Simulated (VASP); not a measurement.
# Ca8SF15 (a cell with a defect) in VASP: further runs

Aim: see how the results for Ca8SF15 (a cell with a defect) move with the level of theory and the settings. Levels: PBE, r2SCAN. Tasks: electric field gradients.

Everything below comes from runs of VASP 6.6.1. Logs are shortened: lines on timing, memory, paths and dates and some standing lists are left out, and cuts for length are marked.

## 1. Starting point

The cell holds a defect, 24 atoms: a = 7.801 Å, b = 7.801 Å, c = 7.801 Å, α = 60.00°, β = 60.00°, γ = 60.00°.

## 2. Electric field gradients, PBE

The input, INCAR:

```
PREC = Accurate
ENCUT = 520
EDIFF = 1E-8
ISMEAR = -1
SIGMA = 0.01
LREAL = Auto
LASPH = True
NELM = 100
ALGO = Fast
ISIF = 2
LWAVE = False
LCHARG = False
GGA = PE
LEFG = True
NELECT = 192.0
NBANDS = 114
```

The input, KPOINTS:

```
regular mesh
0
Gamma
  3 3 3
```

The input, POSCAR:

```
Ca8SF15
1.0
    0.0000000000      5.5160519364      5.5160519364
    5.5160519364      0.0000000000      5.5160519364
    5.5160519364      5.5160519364      0.0000000000
Ca S F
8 1 15
Direct
    0.0000000000      0.0000000000      0.0000000000
    0.0000000000      0.0000000000      0.5000000000
    0.0000000000      0.5000000000      0.0000000000
    0.0000000000      0.5000000000      0.5000000000
    0.5000000000      0.0000000000      0.0000000000
    0.5000000000      0.0000000000      0.5000000000
    0.5000000000      0.5000000000      0.0000000000
    0.5000000000      0.5000000000      0.5000000000
    0.3750000000      0.3750000000      0.3750000000
    0.3750000000      0.3750000000      0.8750000000
    0.3750000000      0.8750000000      0.3750000000
    0.3750000000      0.8750000000      0.8750000000
    0.8750000000      0.3750000000      0.3750000000
    0.8750000000      0.3750000000      0.8750000000
    0.8750000000      0.8750000000      0.3750000000
    0.8750000000      0.8750000000      0.8750000000
    0.1250000000      0.1250000000      0.1250000000
    0.1250000000      0.1250000000      0.6250000000
    0.1250000000      0.6250000000      0.1250000000
    0.1250000000      0.6250000000      0.6250000000
    0.6250000000      0.1250000000      0.1250000000
    0.6250000000      0.1250000000      0.6250000000
    0.6250000000      0.6250000000      0.1250000000
    0.6250000000      0.6250000000      0.6250000000
```

Potentials or basis: VASP PAW PBE potentials, release 64 (Ca_sv, S, F).

Launch:

```sh
$ cat potpaw_PBE.64/Ca_sv/POTCAR potpaw_PBE.64/S/POTCAR potpaw_PBE.64/F/POTCAR > POTCAR
$ mpirun -np 1 vasp_std > vasp.out
```

OUTCAR:

```text
PREC = Accurate
   ENCUT = 520
   EDIFF = 1E-8
   ISMEAR = -1
   LREAL = Auto
   LASPH = True
   NELM = 100
   ISIF = 2
   GGA = PE
   NELECT = 192.0

 ion  position               nearest neighbor table
   1  0.000  0.000  0.000-  12 2.39  14 2.39  15 2.39  16 2.39  17 2.39  18 2.39  19 2.39  21 2.39

   2  0.000  0.000  0.500-  11 2.39  13 2.39  15 2.39  16 2.39  17 2.39  18 2.39  20 2.39  22 2.39

   3  0.000  0.500  0.000-  10 2.39  13 2.39  14 2.39  16 2.39  17 2.39  19 2.39  20 2.39  23 2.39
[... 13 lines left out ...]
  11  0.375  0.875  0.375-   2 2.39   5 2.39   6 2.39   8 2.39
  12  0.375  0.875  0.875-   1 2.39   5 2.39   6 2.39   7 2.39
  13  0.875  0.375  0.375-   2 2.39   3 2.39   4 2.39   8 2.39
  14  0.875  0.375  0.875-   1 2.39   3 2.39   4 2.39   7 2.39
[... 8 lines left out ...]
  23  0.625  0.625  0.125-   3 2.39   5 2.39   7 2.39   8 2.39
  24  0.625  0.625  0.625-   4 2.39   6 2.39   7 2.39   8 2.39

  LATTYP: Found a face centered cubic cell.
 ALAT       =    11.0321038728

  Lattice vectors:

 A1 = (   0.0000000000,   5.5160519364,   5.5160519364)
 A2 = (   5.5160519364,   0.0000000000,   5.5160519364)
 A3 = (   5.5160519364,   5.5160519364,   0.0000000000)

Analysis of symmetry for initial positions (statically):
=====================================================================
 Subroutine PRICEL returns:
 Original cell was already a primitive cell.

 Routine SETGRP: Setting up the symmetry group for a
 face centered cubic supercell.

 Subroutine GETGRP returns: Found 24 space group operations
 (whereof  6 operations were pure point group operations)
 out of a pool of 48 trial point group operations.

The static configuration has the point symmetry C_3v.
 The point group associated with its full space group is T_d .

Analysis of symmetry for dynamics (positions and initial velocities):
=====================================================================
 Subroutine PRICEL returns:
 Original cell was already a primitive cell.

 Routine SETGRP: Setting up the symmetry group for a
 face centered cubic supercell.

 Subroutine GETGRP returns: Found 24 space group operations
 (whereof  6 operations were pure point group operations)
 out of a pool of 48 trial point group operations.

The dynamic configuration has the point symmetry C_3v.
 The point group associated with its full space group is T_d .
[... 627 lines left out ...]
  Direction    XX          YY          ZZ          XY          YZ          ZX
  --------------------------------------------------------------------------------------
  -------------------------------------------------------------------------------------
  Total       19.5715134     19.5715134     19.5715134      0.0000000      0.0000000      0.0000000
  in kB       93.4157180     93.4157180     93.4157180      0.0000000      0.0000000      0.0000000
  external PRESSURE =      93.4157180 kB  Pullay stress =       0.0000000 kB

 VOLUME and BASIS-vectors are now :
 -----------------------------------------------------------------------------
  energy-cutoff  :      520.00
  volume of cell :      335.67
      direct lattice vectors                 reciprocal lattice vectors
     0.000000000  5.516051936  5.516051936    -0.090644542  0.090644542  0.090644542
     5.516051936  0.000000000  5.516051936     0.090644542 -0.090644542  0.090644542
     5.516051936  5.516051936  0.000000000     0.090644542  0.090644542 -0.090644542

 POSITION                                       TOTAL-FORCE (eV/Angst)
 -----------------------------------------------------------------------------------
      0.00000      0.00000      0.00000        -0.004410     -0.004410     -0.004410
      2.75803      2.75803      0.00000         0.004410      0.004410     -0.004410
      2.75803      0.00000      2.75803         0.004410     -0.004410      0.004410
      5.51605      2.75803      2.75803         0.971178     -0.971178     -0.971178
      0.00000      2.75803      2.75803        -0.004410      0.004410      0.004410
      2.75803      5.51605      2.75803        -0.971178      0.971178     -0.971178
[... 16 lines left out ...]
      4.13704      4.13704      6.89506         0.000000      0.000000      1.223754
      6.89506      6.89506      6.89506         0.000000      0.000000      0.000000
 -----------------------------------------------------------------------------------
    total drift:                               -0.000000     -0.000000     -0.000000

  FREE ENERGIE OF THE ION-ELECTRON SYSTEM (eV)
  ---------------------------------------------------
  free  energy   TOTEN  =      -130.7759372046 eV

  energy  without entropy=     -130.7759372046  energy(sigma->0) =     -130.77593720

 Electric field gradients (V/A^2)
---------------------------------------------------------------------
 ion       V_xx      V_yy      V_zz      V_xy      V_xz      V_yz
---------------------------------------------------------------------
   1      -0.000    -0.000    -0.000     1.453     1.453     1.453
   2      -0.000    -0.000     0.000     1.453    -1.453    -1.453
   3      -0.000     0.000    -0.000    -1.453     1.453    -1.453
   4      -0.000     0.000     0.000    19.227    19.227   -19.227
   5       0.000    -0.000    -0.000    -1.453    -1.453     1.453
   6       0.000    -0.000     0.000    19.227   -19.227    19.227
[... 16 lines left out ...]
  23       5.899     5.899   -11.798    -0.927     0.000     0.000
  24       0.000     0.000     0.000     0.000     0.000     0.000
---------------------------------------------------------------------

 Electric field gradients after diagonalization (V/A^2)
 (convention: |V_zz| > |V_xx| > |V_yy|)
----------------------------------------------------------------------
 ion       V_xx      V_yy      V_zz     asymmetry (V_yy - V_xx)/ V_zz
----------------------------------------------------------------------
   1      -1.453    -1.453     2.907       0.000
   2      -1.453    -1.453     2.907       0.000
   3      -1.453    -1.453     2.907       0.000
   4      19.227    19.227   -38.454       0.000
   5      -1.453    -1.453     2.907       0.000
   6      19.227    19.227   -38.454       0.000
[... 16 lines left out ...]
  23       6.825     4.972   -11.798       0.157
  24      -0.000    -0.000     0.000       0.000
----------------------------------------------------------------------

           NMR quadrupolar parameters

 Cq : quadrupolar parameter    Cq=e*Q*V_zz/h
 eta: asymmetry parameters     (V_yy - V_xx)/ V_zz
 Q  : nuclear electric quadrupole moment in mb (millibarn)
----------------------------------------------------------------------
 ion       Cq(MHz)       eta       Q (mb)
----------------------------------------------------------------------
   1       0.007       0.000       1.000
   2       0.007       0.000       1.000
   3       0.007       0.000       1.000
   4      -0.093       0.000       1.000
   5       0.007       0.000       1.000
   6      -0.093       0.000       1.000
[... 16 lines left out ...]
  23      -0.029       0.157       1.000
  24       0.000       0.000       1.000
----------------------------------------------------------------------
```

stdout:

```text
POSCAR found type information on POSCAR CaS F
 POSCAR found :  3 types and      24 ions
 scaLAPACK will be used
[... 57 lines left out ...]
 num prob  num prob  num prob  num prob  num prob  num prob  num prob  num prob  num prob  num prob  num prob  num prob  num prob  num prob  num prob  num prob  num prob  num prob  num prob  num prob  num prob  num prob  num prob  num prob  num prob  num prob  num prob  num prob WARNING in EDDRMM: call to ZHEGV failed, returncode =   6  3     67
 num prob  num prob  num prob  num prob  num prob  num prob  num prob  num prob  num prob  num prob  num prob  num prob  num prob  num prob  num prob  num prob  num prob  num prob  num prob  num prob  num prob  num prob  num prob  num prob  num prob  num prob  num prob  num prob  num prob RMM:  39    -0.130775937089E+03   -0.48280E-07   -0.30290E-08   834   0.597E-04    0.129E-03
 num prob  num prob
```

Run time: 23 min. Hardware: 1 thread of Intel Xeon Platinum 8259CL at 2.50GHz (Skylake/Cascade Lake), shared host; peak memory 0.55 GiB.

Results:

| Property | Result |
| --- | --- |
| Free energy | -130.7759 eV |
| Largest force | 1.682 eV/Å |
| Band gap on the k mesh | 4.20 eV, direct |

Forces on the atoms (eV/Å):
```
Ca  -0.004 -0.004 -0.004
Ca   0.004  0.004 -0.004
Ca   0.004 -0.004  0.004
Ca   0.971 -0.971 -0.971
Ca  -0.004  0.004  0.004
Ca  -0.971  0.971 -0.971
Ca  -0.971 -0.971  0.971
Ca   0.971  0.971  0.971
S    0.000  0.000  0.000
F    0.000  0.000 -0.175
F    0.000 -0.175  0.000
F    0.175  0.000  0.000
F   -0.175  0.000  0.000
F    0.000  0.175  0.000
F    0.000  0.000  0.175
F    0.000  0.000  0.000
F    0.000  0.000  0.000
F    0.000  0.000 -1.224
F    0.000 -1.224  0.000
F    1.224  0.000  0.000
F   -1.224  0.000  0.000
F    0.000  1.224  0.000
F    0.000  0.000  1.224
F    0.000  0.000  0.000
```

Electric field gradients, principal values (V/Å²):
```tsv
atom	Vxx	Vyy	Vzz
1 Ca	-1.453	-1.453	2.907
2 Ca	-1.453	-1.453	2.907
3 Ca	-1.453	-1.453	2.907
4 Ca	19.227	19.227	-38.454
5 Ca	-1.453	-1.453	2.907
6 Ca	19.227	19.227	-38.454
7 Ca	19.227	19.227	-38.454
8 Ca	19.227	19.227	-38.454
9 S	0.001	0.001	-0.002
10 F	0.949	4.748	-5.697
11 F	0.949	4.748	-5.697
12 F	0.949	4.747	-5.696
13 F	0.949	4.748	-5.697
14 F	0.949	4.747	-5.696
15 F	0.949	4.747	-5.696
16 F	0.000	0.000	0.000
17 F	0.000	0.000	0.000
18 F	4.972	6.826	-11.798
19 F	4.972	6.826	-11.798
20 F	4.972	6.825	-11.798
21 F	4.972	6.826	-11.798
22 F	4.972	6.825	-11.798
23 F	4.972	6.825	-11.798
24 F	0.000	0.000	0.000
```

Caveat: the cell carries a net charge on a neutralising background, which shifts energy and pressure; the cell is charged against a uniform background, so pressure and absolute levels hang on convention.

## 3. Electric field gradients, PBE (Ca vacancy, charge -2, host positions)

INCAR: that of step 2 with these lines changed.

```diff
@@ -7,3 +7,3 @@
 LASPH = True
-NELM = 100
+NELM = 60
 ALGO = Fast
@@ -14,3 +14,3 @@
 LEFG = True
-NELECT = 192.0
-NBANDS = 114
+NELECT = 184.0
+NBANDS = 108
```

The input, KPOINTS:

```
Automatic mesh
0
Gamma
  3 3 3
```

POSCAR: that of step 2 with these lines changed.

```diff
@@ -1,2 +1,2 @@
-Ca8SF15
+Ca7F16
 1.0
@@ -5,6 +5,5 @@
     5.5160519364      5.5160519364      0.0000000000
-Ca S F
-8 1 15
+Ca F
+7 16
 Direct
-    0.0000000000      0.0000000000      0.0000000000
     0.0000000000      0.0000000000      0.5000000000
```

Potentials or basis: VASP PAW PBE potentials, release 64 (Ca_sv, F).

Launch:

```sh
$ cat potpaw_PBE.64/Ca_sv/POTCAR potpaw_PBE.64/F/POTCAR > POTCAR
$ mpirun -np 1 vasp_std > vasp.out
```

OUTCAR:

```text
PREC = Accurate
   ENCUT = 520
   EDIFF = 1E-8
   ISMEAR = -1
   LREAL = Auto
   LASPH = True
   NELM = 60
   ISIF = 2
   GGA = PE
   NELECT = 184.0

 ion  position               nearest neighbor table
   1  0.000  0.000  0.500-  10 2.39  12 2.39  14 2.39  15 2.39  16 2.39  17 2.39  19 2.39  21 2.39

   2  0.000  0.500  0.000-   9 2.39  12 2.39  13 2.39  15 2.39  16 2.39  18 2.39  19 2.39  22 2.39

   3  0.000  0.500  0.500-   8 2.39  12 2.39  13 2.39  14 2.39  17 2.39  18 2.39  19 2.39  23 2.39
[... 11 lines left out ...]
  10  0.375  0.875  0.375-   1 2.39   4 2.39   5 2.39   7 2.39
  11  0.375  0.875  0.875-   4 2.39   5 2.39   6 2.39
  12  0.875  0.375  0.375-   1 2.39   2 2.39   3 2.39   7 2.39
  13  0.875  0.375  0.875-   2 2.39   3 2.39   6 2.39
  14  0.875  0.875  0.375-   1 2.39   3 2.39   5 2.39
  15  0.875  0.875  0.875-   1 2.39   2 2.39   4 2.39
  16  0.125  0.125  0.125-   1 2.39   2 2.39   4 2.39
  17  0.125  0.125  0.625-   1 2.39   3 2.39   5 2.39
  18  0.125  0.625  0.125-   2 2.39   3 2.39   6 2.39
  19  0.125  0.625  0.625-   1 2.39   2 2.39   3 2.39   7 2.39
  20  0.625  0.125  0.125-   4 2.39   5 2.39   6 2.39
  21  0.625  0.125  0.625-   1 2.39   4 2.39   5 2.39   7 2.39
  22  0.625  0.625  0.125-   2 2.39   4 2.39   6 2.39   7 2.39
  23  0.625  0.625  0.625-   3 2.39   5 2.39   6 2.39   7 2.39

  LATTYP: Found a face centered cubic cell.
 ALAT       =    11.0321038728

  Lattice vectors:

 A1 = (   0.0000000000,   5.5160519364,   5.5160519364)
 A2 = (   5.5160519364,   0.0000000000,   5.5160519364)
 A3 = (   5.5160519364,   5.5160519364,   0.0000000000)

Analysis of symmetry for initial positions (statically):
=====================================================================
 Subroutine PRICEL returns:
 Original cell was already a primitive cell.

 Routine SETGRP: Setting up the symmetry group for a
 face centered cubic supercell.

 Subroutine GETGRP returns: Found 48 space group operations
 (whereof 48 operations were pure point group operations)
[... 639 lines left out ...]
     5.516051936  0.000000000  5.516051936     0.090644542 -0.090644542  0.090644542
     5.516051936  5.516051936  0.000000000     0.090644542  0.090644542 -0.090644542

 POSITION                                       TOTAL-FORCE (eV/Angst)
 -----------------------------------------------------------------------------------
      2.75803      2.75803      0.00000         0.000000      0.000000      0.000000
      2.75803      0.00000      2.75803         0.000000      0.000000      0.000000
      5.51605      2.75803      2.75803         0.000000      0.000000      0.000000
      0.00000      2.75803      2.75803         0.000000      0.000000      0.000000
      2.75803      5.51605      2.75803         0.000000      0.000000      0.000000
      2.75803      2.75803      5.51605         0.000000      0.000000      0.000000
[... 15 lines left out ...]
      4.13704      4.13704      6.89506         0.221915      0.221915     -0.221915
      6.89506      6.89506      6.89506        -0.221915     -0.221915     -0.221915
 -----------------------------------------------------------------------------------
    total drift:                                0.000000      0.000000      0.000000

  FREE ENERGIE OF THE ION-ELECTRON SYSTEM (eV)
  ---------------------------------------------------
  free  energy   TOTEN  =      -125.6825371787 eV

  energy  without entropy=     -125.6825371787  energy(sigma->0) =     -125.68253718

 Electric field gradients (V/A^2)
---------------------------------------------------------------------
 ion       V_xx      V_yy      V_zz      V_xy      V_xz      V_yz
---------------------------------------------------------------------
   1      -0.118    -0.118     0.236   -12.731     0.000     0.000
   2      -0.118     0.236    -0.118     0.000   -12.731     0.000
   3       0.236    -0.118    -0.118     0.000     0.000    12.731
   4       0.236    -0.118    -0.118     0.000     0.000   -12.731
   5      -0.118     0.236    -0.118     0.000    12.731     0.000
   6      -0.118    -0.118     0.236    12.731     0.000     0.000
[... 15 lines left out ...]
  22      -0.000    -0.000     0.000     1.715    -1.715    -1.715
  23      -0.000    -0.000     0.000     1.715     1.715     1.715
---------------------------------------------------------------------

 Electric field gradients after diagonalization (V/A^2)
 (convention: |V_zz| > |V_xx| > |V_yy|)
----------------------------------------------------------------------
 ion       V_xx      V_yy      V_zz     asymmetry (V_yy - V_xx)/ V_zz
----------------------------------------------------------------------
   1      12.613     0.236   -12.849       0.963
   2      12.613     0.236   -12.849       0.963
   3      12.613     0.236   -12.849       0.963
   4      12.613     0.236   -12.849       0.963
   5      12.613     0.236   -12.849       0.963
   6      12.613     0.236   -12.849       0.963
[... 15 lines left out ...]
  22      -1.715    -1.715     3.430       0.000
  23      -1.715    -1.715     3.430       0.000
----------------------------------------------------------------------

           NMR quadrupolar parameters

 Cq : quadrupolar parameter    Cq=e*Q*V_zz/h
 eta: asymmetry parameters     (V_yy - V_xx)/ V_zz
 Q  : nuclear electric quadrupole moment in mb (millibarn)
----------------------------------------------------------------------
 ion       Cq(MHz)       eta       Q (mb)
----------------------------------------------------------------------
   1      -0.031       0.963       1.000
   2      -0.031       0.963       1.000
   3      -0.031       0.963       1.000
   4      -0.031       0.963       1.000
   5      -0.031       0.963       1.000
   6      -0.031       0.963       1.000
[... 15 lines left out ...]
  22       0.008       0.000       1.000
  23       0.008       0.000       1.000
----------------------------------------------------------------------
```

stdout:

```text
POSCAR found type information on POSCAR CaF
[... 47 lines left out ...]
 num prob  num prob  num prob  num prob  num prob  num prob  num prob  num prob  num prob  num prob  num prob  num prob  num prob  num prob  num prob  num prob WARNING in EDDRMM: call to ZHEGV failed, returncode =   8  4     55
 num prob  num prob  num prob  num prob  num prob  num prob  num prob  num prob  num prob  num prob  num prob  num prob  num prob  num prob  num prob  num prob  num prob  num prob  num prob  num prob  num prob  num prob  num prob  num prob  num prob RMM:  37    -0.125682537161E+03   -0.33469E-07   -0.46839E-08   858   0.758E-04    0.188E-04
 num prob  num prob  num prob  num prob  num prob  num prob  num prob  num prob  num prob  num prob  num prob  num prob  num prob  num prob  num prob  num prob  num prob  num prob  num prob  num prob  num prob  num prob  num prob  num prob  num prob  num prob  num prob  nu
```

Run time: 16 min. Hardware: 1 thread of Intel Xeon 6975P-C (Granite Rapids), shared host; peak memory 0.5 GiB.

What came out:

* Free energy: -125.6825 eV
* Largest force: 1.134 eV/Å
* Band gap on the k mesh: 6.23 eV, direct

Forces on the atoms (eV/Å):
```
Ca   0.000  0.000  0.000
Ca   0.000  0.000  0.000
Ca   0.000  0.000  0.000
Ca   0.000  0.000  0.000
Ca   0.000  0.000  0.000
Ca   0.000  0.000  0.000
Ca   0.000  0.000  0.000
F    0.222  0.222  0.222
F   -0.222 -0.222  0.222
F   -0.222  0.222 -0.222
F   -0.655  0.655  0.655
F    0.222 -0.222 -0.222
F    0.655 -0.655  0.655
F    0.655  0.655 -0.655
F   -0.655 -0.655 -0.655
F    0.655  0.655  0.655
F   -0.655 -0.655  0.655
F   -0.655  0.655 -0.655
F   -0.222  0.222  0.222
F    0.655 -0.655 -0.655
F    0.222 -0.222  0.222
F    0.222  0.222 -0.222
F   -0.222 -0.222 -0.222
```

Levels at points of the mesh, in eV from the valence-band top:
```tsv
k point	band 89	band 90	band 91	band 92	band 93	band 94	band 95	band 96
(0.00, 0.00, 0.00)	-0.26	-0.24	-0.24	0.00	6.23	6.92	6.92	7.02
```

Electric field gradients, principal values (V/Å²):
```tsv
atom	Vxx	Vyy	Vzz
1 Ca	0.236	12.613	-12.849
2 Ca	0.236	12.613	-12.849
3 Ca	0.236	12.613	-12.849
4 Ca	0.236	12.613	-12.849
5 Ca	0.236	12.613	-12.849
6 Ca	0.236	12.613	-12.849
7 Ca	0.000	0.000	0.000
8 F	-1.715	-1.715	3.430
9 F	-1.715	-1.715	3.430
10 F	-1.715	-1.715	3.430
11 F	11.921	11.921	-23.842
12 F	-1.715	-1.715	3.430
13 F	11.921	11.921	-23.842
14 F	11.921	11.921	-23.842
15 F	11.921	11.921	-23.842
16 F	11.921	11.921	-23.842
17 F	11.921	11.921	-23.842
18 F	11.921	11.921	-23.842
19 F	-1.715	-1.715	3.430
20 F	11.921	11.921	-23.842
21 F	-1.715	-1.715	3.430
22 F	-1.715	-1.715	3.430
23 F	-1.715	-1.715	3.430
```

Caveat: the cell carries a net charge on a neutralising background, which shifts energy and pressure; the cell is charged against a uniform background, so pressure and absolute levels hang on convention.

(Continued in part 2 of 2.)
